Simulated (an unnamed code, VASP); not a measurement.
**Ga8Sb8SO2: VASP beside the unnamed code**

Aim: how closely do two programs agree when they are given the same cell, functional and k mesh? The cell is taken from a series of runs on this material, whose earlier steps may have relaxed, scaled, displaced or heated it; both programs get it as it stands.

Main program and level: unnamed code; plane waves, with VASP 6.6.1 beside it; single point at LDA.

## (1) The starting structure

The cell holds 19 atoms: 8 Sb, 8 Ga, 2 O and 1 S. Its edges and angles: a = 8.652 Å, b = 8.652 Å, c = 22.415 Å, α = 90.0°, β = 90.0°, γ = 120.0°. It derives from GaSb. SO2 (flat) over a top site of the (1 1 1) slab of GaSb, cut from the database cell (so at first; earlier steps may have moved the atoms). Vacuum lies along c.

## (2) the unnamed code: single point, LDA

The unnamed code runs on its default PAW (the set named soft_2) files.

With cell and atoms fixed, the geometry can't cause a difference; cores, projectors, grids and the points listed under the comparison can.

The input, input.yaml:

```yaml
crystal:
  lattice:
    - [8.6521585746, 0.0, 0.0]
    - [-4.3260792873, 7.4929891232, 0.0]
    - [0.0, 0.0, 22.4152861836]
  atoms:
    - { symbol: Sb, position: [0.5, 0.0, 0.34619232] }
    - { symbol: Sb, position: [0.5, 0.5, 0.34619232] }
    - { symbol: Sb, position: [0.0, 0.0, 0.34619232] }
    - { symbol: Sb, position: [0.0, 0.5, 0.34619232] }
    - { symbol: Sb, position: [0.6806538262, 0.8105892547, 0.5257495567] }
    - { symbol: Sb, position: [0.6814327339, 0.3400882302, 0.5237689327] }
    - { symbol: Sb, position: [0.1859441195, 0.8217198442, 0.5008860078] }
    - { symbol: Sb, position: [0.190195601, 0.33038658, 0.5186507868] }
    - { symbol: Ga, position: [0.16666667, 0.83333333, 0.38558764] }
    - { symbol: Ga, position: [0.16666667, 0.33333333, 0.38558764] }
    - { symbol: Ga, position: [0.66666667, 0.83333333, 0.38558764] }
    - { symbol: Ga, position: [0.66666667, 0.33333333, 0.38558764] }
    - { symbol: Ga, position: [0.3362824298, 0.6676617076, 0.5620886183] }
    - { symbol: Ga, position: [0.3331383788, 0.1319469768, 0.5580572887] }
    - { symbol: Ga, position: [0.8893641889, 0.6781939881, 0.5698088338] }
    - { symbol: Ga, position: [0.8459045034, 0.1570544143, 0.5436585918] }
    - { symbol: O, position: [0.2552732945, 0.7166712427, 0.6428972785] }
    - { symbol: O, position: [0.2473624721, 0.0107015447, 0.6402933668] }
    - { symbol: S, position: [0.1403410722, 0.8068837857, 0.6560749541] }
hamiltonian:
  xc: lda
  pseudopotentials: { kind: paw }
kpoints:
  mp_grid: { grid: [2, 2, 1] }
scf:
  occupations: { method: gaussian, width: 0.05 }
  n_extra_bands: 8
efield:
  axis: 3
  dipole_correction: true
  ramp_width: 0.04
output:
  forces: true
  eigenvalues: true
```

On the command line:

```console
$ dft run input.yaml --threads 8 --pin off --max-ram 18432MiB --backend cpu --events-out ev --progress --plain --runs-dir out
```

Numbers of over 12 decimals in the logs are rounded to 6 here.

What it wrote:

```text
scf.n_extra_bands = 8 over 121 filled bands (N_el = 242.0): the run solves 129 bands
Engine: dft, aarch64-unknown-linux-gnu
Pseudopotentials: kind: paw
Pseudopotential: Sb, paw, valence charge 15, recommended cutoff 420 eV (normal), Sb.paw
Pseudopotential: Ga, paw, valence charge 13, recommended cutoff 420 eV (normal), Ga.paw
Pseudopotential: O, paw, valence charge 6, recommended cutoff 420 eV (normal), O.paw
Pseudopotential: S, paw, valence charge 6, recommended cutoff 420 eV (normal), S.paw
Functional definition: SPW92
  exchange = slater_x
  correlation = pw_c
Crystal: 19 atoms, lattice volume = 1453.195 Å³
Basis set: ecut = 420 eV, 28377 PW (Γ)
Bands: 129, of which v1, the nominal top of the filled ones, is band 121 counted from 1 (120 counted from 0)
Symmetry: 1 space group operations
Space group: P1 (ITA 1), of the structure as read, at distance tolerance 1.1e-4 Å
k-points: 4
Non-local potential: Sb, projectors of the file, l = 0: 2, l = 1: 2, l = 2: 2, l = 3: 2
Non-local potential: Ga, projectors of the file, l = 0: 2, l = 1: 2, l = 2: 3, l = 3: 1
Non-local potential: O, projectors of the file, l = 0: 2, l = 1: 2, l = 2: 1
Non-local potential: S, projectors of the file, l = 0: 2, l = 1: 2, l = 2: 2
PAW form: soft (Blöchl's): semilocal exchange-correlation on the pseudo side does not see the compensation charge
PAW frozen core: Sb, regenerated for the run's functional, and the local potential with it (the file was generated under x = pbe(κ = 0.804, μ = 0.219515), c = pbe(β = 0.066725))
PAW frozen core: Ga, regenerated for the run's functional, and the local potential with it (the file was generated under x = pbe(κ = 0.804, μ = 0.219515), c = pbe(β = 0.066725))
PAW frozen core: O, regenerated for the run's functional, and the local potential with it (the file was generated under x = pbe(κ = 0.804, μ = 0.219515), c = pbe(β = 0.066725))
PAW frozen core: S, regenerated for the run's functional, and the local potential with it (the file was generated under x = pbe(κ = 0.804, μ = 0.219515), c = pbe(β = 0.066725))
PAW one-centre angular grid: Sb, 590 points (default); XC on 64 Gauss nodes
PAW one-centre angular grid: Ga, 590 points (default); XC on 64 Gauss nodes
PAW one-centre angular grid: O, 110 points (default); XC on 64 Gauss nodes
PAW one-centre angular grid: S, 110 points (default); XC on 64 Gauss nodes
Initial density: superposition of atomic densities (neutral atoms: chi_scale 0, normalization atom), corrected by the library's trained network
Initial wavefunctions: pseudopotential atomic-orbital guess
Functional: x = slater, c = lda
SCF iter   1: F=—  HF=-82316.124419 eV  |F-HF|=—  |Δ(HF+E_count)|=         —  Δρ=4.09e-3  dr2=1.88e-1  ethr=1.77e-3  p=0.073 e·Å  D=9.03e-3 V/Å  ΔV_dip=-0.20 eV  dr2_dipole=1.31e-3  V_vac-E_F(+/−)=5.32/5.52 eV  ⟨swp⟩=6.8  Hψ=2320  notcnv=0
efield: sawtooth ramp at fractional position 0.9811 (placed from the atoms, in the widest stretch of the axis that holds none; the zero of the levels goes with the place), width 0.0400; the density the first Hamiltonian is built on has a dipole p = 0.073 e·Å; the dipole correction subtracts the counter field D = 9.03e-3 V/Å, which shifts the + side's vacuum level by -0.20 eV against the − side's; the planar-averaged density in the ramp window peaks in size at 4.5e-5 e/Å³
preconditioner: auto → LDOS  [insulator: Δε(μ)=0.068 eV  Ē_g=11.173 eV  σ=0.050 eV  W_gap=0.66  n_scr=212 (ndim 8)  ℏωp=12.2 eV  f_vac=0.607  D(μ)=10.34/eV (n_scr^D=38)  ε∞_Penn≈2.2  β→1.0]
SCF iter   2: F=—  HF=-82316.110921 eV  |F-HF|=—  |Δ(HF+E_count)|=   1.35e-2  Δρ=1.93e-3  dr2=5.52e-2  ethr=7.77e-5  p=0.086 e·Å  D=1.07e-2 V/Å  ΔV_dip=-0.24 eV  dr2_dipole=5.11e-3  V_vac-E_F(+/−)=5.24/5.49 eV  ⟨swp⟩=2.0  Hψ=1153  notcnv=0  defer=11
SCF iter   3: F=—  HF=-82316.097354 eV  |F-HF|=—  |Δ(HF+E_count)|=   1.36e-2  Δρ=7.27e-4  dr2=1.23e-2  ethr=2.28e-5  p=0.086 e·Å  D=1.07e-2 V/Å  ΔV_dip=-0.24 eV  dr2_dipole=1.18e-3  V_vac-E_F(+/−)=5.25/5.48 eV  ⟨swp⟩=2.0  Hψ=1010  notcnv=0  defer=11
SCF iter   4: F=—  HF=-82316.094187 eV  |F-HF|=—  |Δ(HF+E_count)|=   3.17e-3  Δρ=2.90e-4  dr2=4.69e-3  ethr=5.10e-6  p=0.085 e·Å  D=1.05e-2 V/Å  ΔV_dip=-0.24 eV  dr2_dipole=8.26e-4  V_vac-E_F(+/−)=5.25/5.49 eV  ⟨swp⟩=2.0  Hψ=812  notcnv=0  defer=11
SCF iter   5: F=—  HF=-82316.093685 eV  |F-HF|=—  |Δ(HF+E_count)|=   5.02e-4  Δρ=1.51e-4  dr2=1.56e-3  ethr=1.94e-6  p=0.083 e·Å  D=1.04e-2 V/Å  ΔV_dip=-0.23 eV  dr2_dipole=3.00e-4  V_vac-E_F(+/−)=5.26/5.49 eV  ⟨swp⟩=2.0  Hψ=815  notcnv=0  defer=11
SCF iter   6: F=—  HF=-82316.093523 eV  |F-HF|=—  |Δ(HF+E_count)|=   1.62e-4  Δρ=6.57e-5  dr2=2.59e-4  ethr=6.46e-7  p=0.082 e·Å  D=1.03e-2 V/Å  ΔV_dip=-0.23 eV  dr2_dipole=3.16e-5  V_vac-E_F(+/−)=5.27/5.50 eV  ⟨swp⟩=2.0  Hψ=545  notcnv=0  defer=11
[...]
SCF iter   8: F=—  HF=-82316.093657 eV  |F-HF|=—  |Δ(HF+E_count)|=   1.39e-4  Δρ=1.33e-5  dr2=8.88e-6  ethr=2.33e-8  p=0.081 e·Å  D=1.01e-2 V/Å  ΔV_dip=-0.23 eV  dr2_dipole=5.54e-8  V_vac-E_F(+/−)=5.27/5.50 eV  ⟨swp⟩=2.0  Hψ=563  notcnv=0  defer=11
SCF iter   9: F=—  HF=-82316.093656 eV  |F-HF|=—  |Δ(HF+E_count)|=   1.67e-7  Δρ=7.68e-6  dr2=1.41e-6  ethr=3.67e-9  p=0.081 e·Å  D=1.01e-2 V/Å  ΔV_dip=-0.23 eV  dr2_dipole=1.06e-8  V_vac-E_F(+/−)=5.27/5.50 eV  ⟨swp⟩=2.0  Hψ=821  notcnv=0  defer=11
SCF iter  10: F=—  HF=-82316.093656 eV  |F-HF|=—  |Δ(HF+E_count)|=   3.12e-8  Δρ=2.79e-6  dr2=2.69e-7  ethr=5.81e-10  p=0.081 e·Å  D=1.01e-2 V/Å  ΔV_dip=-0.23 eV  dr2_dipole=2.65e-8  V_vac-E_F(+/−)=5.27/5.50 eV  ⟨swp⟩=2.0  Hψ=823  notcnv=0  defer=11
SCF iter  11: F=-82316.093657 eV  HF=-82316.093657 eV  |F-HF|=8.48e-9  |Δ(HF+E_count)|=   2.68e-7  Δρ=9.94e-7  dr2=3.97e-8  ethr=4.13e-11  p=0.081 e·Å  D=1.01e-2 V/Å  ΔV_dip=-0.23 eV  dr2_dipole=2.52e-9  V_vac-E_F(+/−)=5.27/5.50 eV  ⟨swp⟩=10.8  Hψ=2464  notcnv=0
SCF 1 converged in 11 iterations: F = -82316.093657 eV  dr2 = 3.97e-8
  greatest PAW one-centre occupation: 0.998 electrons in one spin orbital (limit 2), on the Sb atom at site 6 (counted from 0), in its partial waves of l = 2
SCF converged after 11 iterations
Free energy (F): -82316.093657 eV
Harris-Foulkes:  -82316.093657 eV  (|F-HF|=8.48e-9)
Internal energy: -82316.073449 eV  (E = F + TS)
E sigma→0 (E₀):  -82316.083553 eV
Entropy (-TS):   -0.020208 eV (-1.064 meV/atom)
Fermi energy:    -1.214692 eV
Dipole field:    D = 0.010136 V/Å  (p = 0.081399 e·Å, saw-weighted, corrected)
Work function:   Φ+ = 5.2686 eV   Φ− = 5.4958 eV
Levels:          The Fermi level and band energies are counted from a zero that moves with the ramp; work functions are not
--- Per-component energies (eV) ---
  E_band       = -4138.323520
  E_kinetic    = 3035.138658
  E_local      = -163565.277247  (includes V_loc(G=0)·N_el)
  E_nonlocal   = 6467.893720
  E_hartree    = 79384.771141
  E_xc         = -1879.837088
  E_vxc        = -1501.987654  (∫ρ·V_xc dr)
  E_paw        = -51573.261892  (= ΣΔE_a)
  E_vpaw       = -7345.619151  (= ΣTr[D̂ρ^β])
  E_aug_tail   = 0.003863  (compensation charges beyond the density's cutoff)
  E_efield     = 0.000413  (sawtooth field / dipole correction)
  E_vefield    = 1.987406  (∫n·V_field dr)
  E_ewald      = 45795.849516
  E_core_change = 18.645468  (= ΣΔE_core)
  E_smearing   = -0.020208  (= −TS)
  E_closure    = 0.000000  (closes the sum)
  Σ components = -82316.093657   (vs F -82316.093657, Δ=0.00e0)
--- Forces (eV/Å), atoms counted from 1 ---
  atom   1  Sb     0.09238847     0.06859241     0.05765418
  atom   2  Sb     0.07716770     0.09934314     0.06949155
  atom   3  Sb     0.01492936     0.08855230    -0.08726002
  atom   4  Sb     0.07524264    -0.05829631    -0.14348741
  atom   5  Sb    -0.02896272     0.10932258    -0.01501425
  atom   6  Sb     0.01920482    -0.07954341     0.01103181
  atom   7  Sb    -0.06823388     0.09895653     0.19544172
  atom   8  Sb    -0.12713721    -0.05282208     0.03635394
  atom   9  Ga    -0.08674605    -0.06101605    -0.03874045
  atom  10  Ga    -0.07839635    -0.11223519     0.61343926
  atom  11  Ga     0.05763347    -0.09984856     0.50763750
  atom  12  Ga     0.02541385    -0.00902763     0.57535150
  atom  13  Ga    -0.20321321     0.06644609     0.05921219
  atom  14  Ga    -0.03155984    -0.21375177     0.12471909
  atom  15  Ga     0.10933066     0.04011704    -0.29890074
  atom  16  Ga     0.02324453     0.05660559    -0.21143733
  atom  17  O     -0.45337658     0.26021003    -0.46252497
  atom  18  O      0.11041897    -0.55689258    -0.35241985
  atom  19  S      0.47262215     0.35531452    -0.64053739
  max |Σ_I F_I| component: 2.92e-5 eV/Å
--- Band table (eV) ---
  k-point 0: bands = [... 117 lower, -1.5585, -1.2441, -1.1502, -0.9034, -0.8462, -0.3565, -0.1105, 0.0534, ... 4 higher]
  k-point 1: bands = [... 117 lower, -1.6628, -1.6587, -1.3783, -1.3266, -1.2522, 0.0889, 0.3620, 0.4679, ... 4 higher]
  k-point 2: bands = [... 117 lower, -1.6831, -1.5579, -1.4116, -1.2645, -1.2058, 0.0270, 0.3820, 0.4852, ... 4 higher]
  k-point 3: bands = [... 117 lower, -1.6705, -1.6185, -1.3709, -1.3235, -1.3031, 0.1217, 0.2667, 0.4313, ... 4 higher]
```

Wall time 15 s (8 threads of Arm Neoverse N1, shared host); peak memory 3.9 GiB.

(Continued in part 2 of 2.)

[Lines on the potential files, build, host, timing and source positions are cut from VASP's logs without a mark.]

[Logs are printed without paths, hosts, clocks, repeated set-up lines and the standing remarks that a program may print on its own settings, such as how far it seeks lower states.]

[Hosts, paths, dates, database ids (printed as entryN), source tags and the programs' standing remarks are cut or masked in the printed files.]
